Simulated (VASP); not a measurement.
# ZrOs (Pm-3m) in VASP: single point with r2SCAN

Aim: the single point of ZrOs with r2SCAN.

Everything below comes from runs of VASP 6.6.1. Logs are shortened: lines on timing, memory, paths and dates and some standing lists are left out, and cuts for length are marked.

## (1) Starting point

It takes space group Pm-3m (No. 221, cubic). Conventional cell: a = 3.276 Å, b = 3.276 Å, c = 3.276 Å, α = 90.00°, β = 90.00°, γ = 90.00°. Around Zr (site symmetry m-3m) lie 8 Os at 2.84 Å. Os (site symmetry m-3m) has 8 Zr at 2.84 Å as nearest neighbours.

## (2) Single point, r2SCAN

Contents of POSCAR:

```
ZrOs
1.0
    3.2759130000      0.0000000000      0.0000000000
    0.0000000000      3.2759130000      0.0000000000
    0.0000000000      0.0000000000      3.2759130000
Zr Os
1 1
Direct
    0.5000000000      0.5000000000      0.5000000000
    0.0000000000      0.0000000000      0.0000000000
```

Contents of INCAR.step1:

```
SYSTEM = ZrOs
PREC = Accurate
ENCUT = 520
ISMEAR = -1
SIGMA = 0.1
LREAL = .FALSE.
LASPH = .TRUE.
NELM = 60
NBANDS = 17
GGA = PE
ALGO = Normal
EDIFF = 1E-4
LWAVE = .TRUE.
LCHARG = .FALSE.
```

Contents of INCAR.step2:

```
SYSTEM = ZrOs
PREC = Accurate
ENCUT = 520
EDIFF = 1E-6
ISMEAR = -1
SIGMA = 0.1
LREAL = .FALSE.
LASPH = .TRUE.
NELM = 60
ALGO = Normal
ISIF = 2
LWAVE = .FALSE.
LCHARG = .FALSE.
METAGGA = R2SCAN
LMIXTAU = .TRUE.
NBANDS = 17
ISTART = 1
```

Contents of KPOINTS:

```
regular mesh
0
G
  10 10 10
  0 0 0
```

Potentials or basis: VASP PAW PBE potentials, release 64 (Zr_sv, Os).

Command:

```
$ cat potpaw_PBE.64/Zr_sv/POTCAR potpaw_PBE.64/Os/POTCAR > POTCAR
$ cp INCAR.step1 INCAR
$ mpirun -np 1 vasp_std > vasp.out
$ cp INCAR.step2 INCAR
$ mpirun -np 1 vasp_std > vasp.out
```

OUTCAR:

```text
SYSTEM = ZrOs
   PREC = Accurate
   ENCUT = 520
   EDIFF = 1E-6
   ISMEAR = -1
   LREAL = .FALSE.
   LASPH = .TRUE.
   NELM = 60
   ISIF = 2
   METAGGA = R2SCAN
   ISTART = 1

 ion  position               nearest neighbor table
   1  0.500  0.500  0.500-   2 2.84   2 2.84   2 2.84   2 2.84   2 2.84   2 2.84   2 2.84   2 2.84

   2  0.000  0.000  0.000-   1 2.84   1 2.84   1 2.84   1 2.84   1 2.84   1 2.84   1 2.84   1 2.84

  LATTYP: Found a simple cubic cell.
 ALAT       =     3.2759130000

  Lattice vectors:

 A1 = (   3.2759130000,   0.0000000000,   0.0000000000)
 A2 = (   0.0000000000,   3.2759130000,   0.0000000000)
 A3 = (   0.0000000000,   0.0000000000,   3.2759130000)

Analysis of symmetry for initial positions (statically):
=====================================================================
 Subroutine PRICEL returns:
 Original cell was already a primitive cell.

 Routine SETGRP: Setting up the symmetry group for a
 simple cubic supercell.

 Subroutine GETGRP returns: Found 48 space group operations
 (whereof 48 operations were pure point group operations)
 out of a pool of 48 trial point group operations.

The static configuration has the point symmetry O_h .

Analysis of symmetry for dynamics (positions and initial velocities):
=====================================================================
 Subroutine PRICEL returns:
 Original cell was already a primitive cell.

 Routine SETGRP: Setting up the symmetry group for a
 simple cubic supercell.

 Subroutine GETGRP returns: Found 48 space group operations
 (whereof 48 operations were pure point group operations)
 out of a pool of 48 trial point group operations.

The dynamic configuration has the point symmetry O_h .

 Subroutine INISYM returns: Found 48 space group operations
 (whereof 48 operations are pure point group operations),
 and found     1 'primitive' translations

----------------------------------------------------------------------------------------

                                     Primitive cell

  volume of cell :      35.1558

  direct lattice vectors                    reciprocal lattice vectors
     3.275913000  0.000000000  0.000000000     0.305258412  0.000000000  0.000000000
     0.000000000  3.275913000  0.000000000     0.000000000  0.305258412  0.000000000
     0.000000000  0.000000000  3.275913000     0.000000000  0.000000000  0.305258412

  length of vectors
     3.275913000  3.275913000  3.275913000     0.305258412  0.305258412  0.305258412

  position of ions in fractional coordinates (direct lattice)
     0.500000000  0.500000000  0.500000000
     0.000000000  0.000000000  0.000000000

  ion indices of the primitive-cell ions
   primitive index   ion index
                 1           1
                 2           2

----------------------------------------------------------------------------------------

 KPOINTS: regular mesh

Automatic generation of k-mesh.
 Grid dimensions read from file:
 generate k-points for:   10   10   10

 Generating k-lattice:

  Cartesian coordinates                     Fractional coordinates (reciprocal lattice)
     0.030525841  0.000000000  0.000000000     0.100000000  0.000000000  0.000000000
     0.000000000  0.030525841  0.000000000     0.000000000  0.100000000  0.000000000
     0.000000000  0.000000000  0.030525841     0.000000000  0.000000000  0.100000000

  Length of vectors
     0.030525841  0.030525841  0.030525841

  Shift w.r.t. Gamma in fractional coordinates (k-lattice)
     0.000000000  0.000000000  0.000000000

 Subroutine IBZKPT returns following result:
 ===========================================

 Found     56 irreducible k-points:

 Following reciprocal coordinates:
            Coordinates               Weight
  0.000000  0.000000  0.000000      1.000000
  0.100000  0.000000  0.000000      6.000000
  0.200000  0.000000  0.000000      6.000000
  0.300000  0.000000  0.000000      6.000000
  0.400000  0.000000  0.000000      6.000000
  0.500000  0.000000  0.000000      3.000000
[... 16 lines left out ...]
  0.200000  0.100000  0.100000     24.000000
  0.300000  0.100000  0.100000     24.000000
 [... further k-points ...]
   k-points           NKPTS =     56   k-points in BZ     NKDIM =     56   number of bands    NBANDS=     17
   number of dos      NEDOS =    301   number of ions     NIONS =      2
   total plane-waves  NPLWV =  13824
   dimension x,y,z NGX =    24 NGY =   24 NGZ =   24
   dimension x,y,z NGXF=    48 NGYF=   48 NGZF=   48
   ions per type =               1   1
   NGX,Y,Z   is equivalent  to a cutoff of  12.18, 12.18, 12.18 a.u.
   NGXF,Y,Z  is equivalent  to a cutoff of  24.36, 24.36, 24.36 a.u.
 SYSTEM =  ZrOs
   PREC   = accura    normal or accurate (medium, high low for compatibility)
   ISTART =      1    job   : 0-new  1-cont  2-samecut
   ICHARG =      0    charge: 1-file 2-atom 10-const
   ISPIN  =      1    spin polarized calculation?
   LNONCOLLINEAR =      F non collinear calculations
   LSORBIT =      F    spin-orbit coupling
   LASPH  =      T    aspherical Exc in radial PAW
   ENCUT  =  520.0 eV  38.22 Ry    6.18 a.u.   6.09  6.09  6.09*2*pi/ulx,y,z
   NELM   =     60;   NELMIN=  2; NELMDL=  0     # of ELM steps
   EDIFF  = 0.1E-05   stopping-criterion for ELM
   LREAL  =      F    real-space projection
   EDIFFG = 0.1E-04   stopping-criterion for IOM
   NSW    =      0    number of steps for IOM
   IBRION =     -1    ionic relax: 0-MD 1-quasi-New 2-CG
   NFREE  =      0    steps in history (QN), initial steepest desc. (CG)
   ISIF   =      2    stress and relaxation
   ISYM   =      2    0-nonsym 1-usesym 2-fastsym
   POTIM  = 0.5000    time-step for ionic-motion
   TEBEG  =    0.0;   TEEND  =   0.0 temperature during run
   PSTRESS=    0.0 pullay stress
   NELECT =      20.0000    total number of electrons
   NUPDOWN=      -1.0000    fix difference up-down
   EMIN   =  10.00;   EMAX   =-10.00  energy-range for DOS
   EFERMI =   0.00;   METHOD = LEGACY
   ISMEAR =    -1;   SIGMA  =   0.10  broadening in eV -4-tet -1-fermi 0-gaus
   EFERMI_NEDOS =   21; number of points for ismear=-14 and -15
   IALGO  =     38    algorithm
   IMIX   =      4    mixing-type and parameters
     AMIX     =   0.40;   BMIX     =  1.00
     AMIX_MAG =   1.60;   BMIX_MAG =  1.00
  volume/ion in A,a.u.               =      17.58       118.62
  Fermi-wavevector in a.u.,A,eV,Ry     =   1.356498  2.563409 25.035899  1.840087
  Thomas-Fermi vector in A             =   2.483496
   LORBIT       =      0    0 simple, 1 ext, 2 COOP (PROOUT), +10 PAW based schemes
   METAGGA = R2SCAN    functional components
   LHFCALC =     F    Hartree Fock is set to
   AEXX    =    0.0000 exact exchange contribution
   IVDW    =     0    specifies the selected vdW correction
   LEPSILON=     F    determine dielectric tensor
   LRPA    =     F    only Hartree local field effects (RPA)
 non-spin polarized calculation
  energy-cutoff  :      520.00
  volume of cell :       35.16
 maximum number of plane-waves:       968
   NGX = 13   NGY = 13   NGZ = 13

 number of electron      20.0000000 magnetization

 Free energy of the ion-electron system (eV)
  ---------------------------------------------------
  ext. energy  EPLUGINS =         0.00000000
  ---------------------------------------------------
  free energy    TOTEN  =       -77.09463428 eV

  energy without entropy =      -77.08514826  energy(sigma->0) =      -77.08989127

 E-fermi :   9.6979     XC(G=0): -13.6407

 val. band max:        9.6355321766   @ k =   0.5000   0.1000   0.1000
 cond. band min:       9.8838420588   @ k =   0.5000   0.4000   0.1000
 fundamental gap:      0.2483098823
 Fermi energy:         9.6978751957

 k-point     1 :       0.0000    0.0000    0.0000
  band No.  band energies     occupation
      1     -40.8926      2.00000
      2     -18.0426      2.00000
      3     -18.0426      2.00000
      4     -18.0426      2.00000
      5       1.2748      2.00000
      6       4.3676      2.00000
[... 9 lines left out ...]
     16      17.9666      0.00000
     17      17.9666      0.00000

 k-point     2 :       0.1000    0.0000    0.0000
  band No.  band energies     occupation
      1     -40.8882      2.00000
      2     -18.0941      2.00000
      3     -18.0406      2.00000
      4     -18.0406      2.00000
      5       1.4997      2.00000
      6       4.4737      2.00000
[... 9 lines left out ...]
     16      17.3052      0.00000
     17      19.0481      0.00000

 k-point     3 :       0.2000    0.0000    0.0000
  band No.  band energies     occupation
      1     -40.8767      2.00000
      2     -18.2268      2.00000
      3     -18.0355      2.00000
      4     -18.0355      2.00000
      5       2.1403      2.00000
      6       4.7836      2.00000
[... 9 lines left out ...]
     16      15.9836      0.00000
     17      21.0794      0.00000

 k-point     4 :       0.3000    0.0000    0.0000
  band No.  band energies     occupation
      1     -40.8623      2.00000
      2     -18.3867      2.00000
      3     -18.0292      2.00000
      4     -18.0292      2.00000
      5       3.0901      2.00000
      6       5.2637      2.00000
[... 9 lines left out ...]
     16      15.1646      0.00000
     17      23.3869      0.00000
[... 343 lines left out ...]
      1     -40.8797      2.00000
      2     -18.1026      2.00000
      3     -18.0808      2.00000
      4     -18.0808      2.00000
      5       1.9233      2.00000
      6       4.7800      2.00000
[... 9 lines left out ...]
     16      18.9225      0.00000
     17      18.9225      0.00000

 k-point    23 :       0.2000    0.1000    0.1000
  band No.  band energies     occupation
      1     -40.8687      2.00000
      2     -18.2183      2.00000
      3     -18.0822      2.00000
      4     -18.0757      2.00000
      5       2.5103      2.00000
      6       5.0504      2.00000
[... 9 lines left out ...]
     16      17.5542      0.00000
     17      20.2345      0.00000

 k-point    24 :       0.3000    0.1000    0.1000
  band No.  band energies     occupation
      1     -40.8550      2.00000
      2     -18.3718      2.00000
      3     -18.0695      2.00000
      4     -18.0694      2.00000
      5       3.3576      2.00000
      6       5.4591      2.00000
[... 9 lines left out ...]
     16      16.2552      0.00000
     17      21.7251      0.00000

 [... further k-points ...]
[... 5 lines left out ...]
  --------------------------------------------------------------------------------------
  -------------------------------------------------------------------------------------
  Total       -0.1834566     -0.1834566     -0.1834566     -0.0000000      0.0000000      0.0000000
  in kB       -8.3607789     -8.3607789     -8.3607789     -0.0000000      0.0000000      0.0000000
  external PRESSURE =      -8.3607789 kB  Pullay stress =       0.0000000 kB

 VOLUME and BASIS-vectors are now :
 -----------------------------------------------------------------------------
  energy-cutoff  :      520.00
  volume of cell :       35.16
      direct lattice vectors                 reciprocal lattice vectors
     3.275913000  0.000000000  0.000000000     0.305258412  0.000000000  0.000000000
     0.000000000  3.275913000  0.000000000     0.000000000  0.305258412  0.000000000
     0.000000000  0.000000000  3.275913000     0.000000000  0.000000000  0.305258412

 POSITION                                       TOTAL-FORCE (eV/Angst)
 -----------------------------------------------------------------------------------
      1.63796      1.63796      1.63796         0.000000      0.000000      0.000000
      0.00000      0.00000      0.00000         0.000000      0.000000      0.000000
 -----------------------------------------------------------------------------------
    total drift:                                0.000000     -0.000000     -0.000000

  FREE ENERGIE OF THE ION-ELECTRON SYSTEM (eV)
  ---------------------------------------------------
  free  energy   TOTEN  =       -77.0946342810 eV

  energy  without entropy=      -77.0851482588  energy(sigma->0) =      -77.08989127
```

It took 88 s on 1 thread of AMD EPYC 7R13 (Zen 3), shared host; peak memory 0.14 GiB.

What came out:

- Free energy: -77.0946 eV
- Pressure: -0.8 GPa
- Band gap on the k mesh: none (metal or under the smearing width)

Caveat: the PAW data sets were made with another functional, which shifts forces and pressure a little.
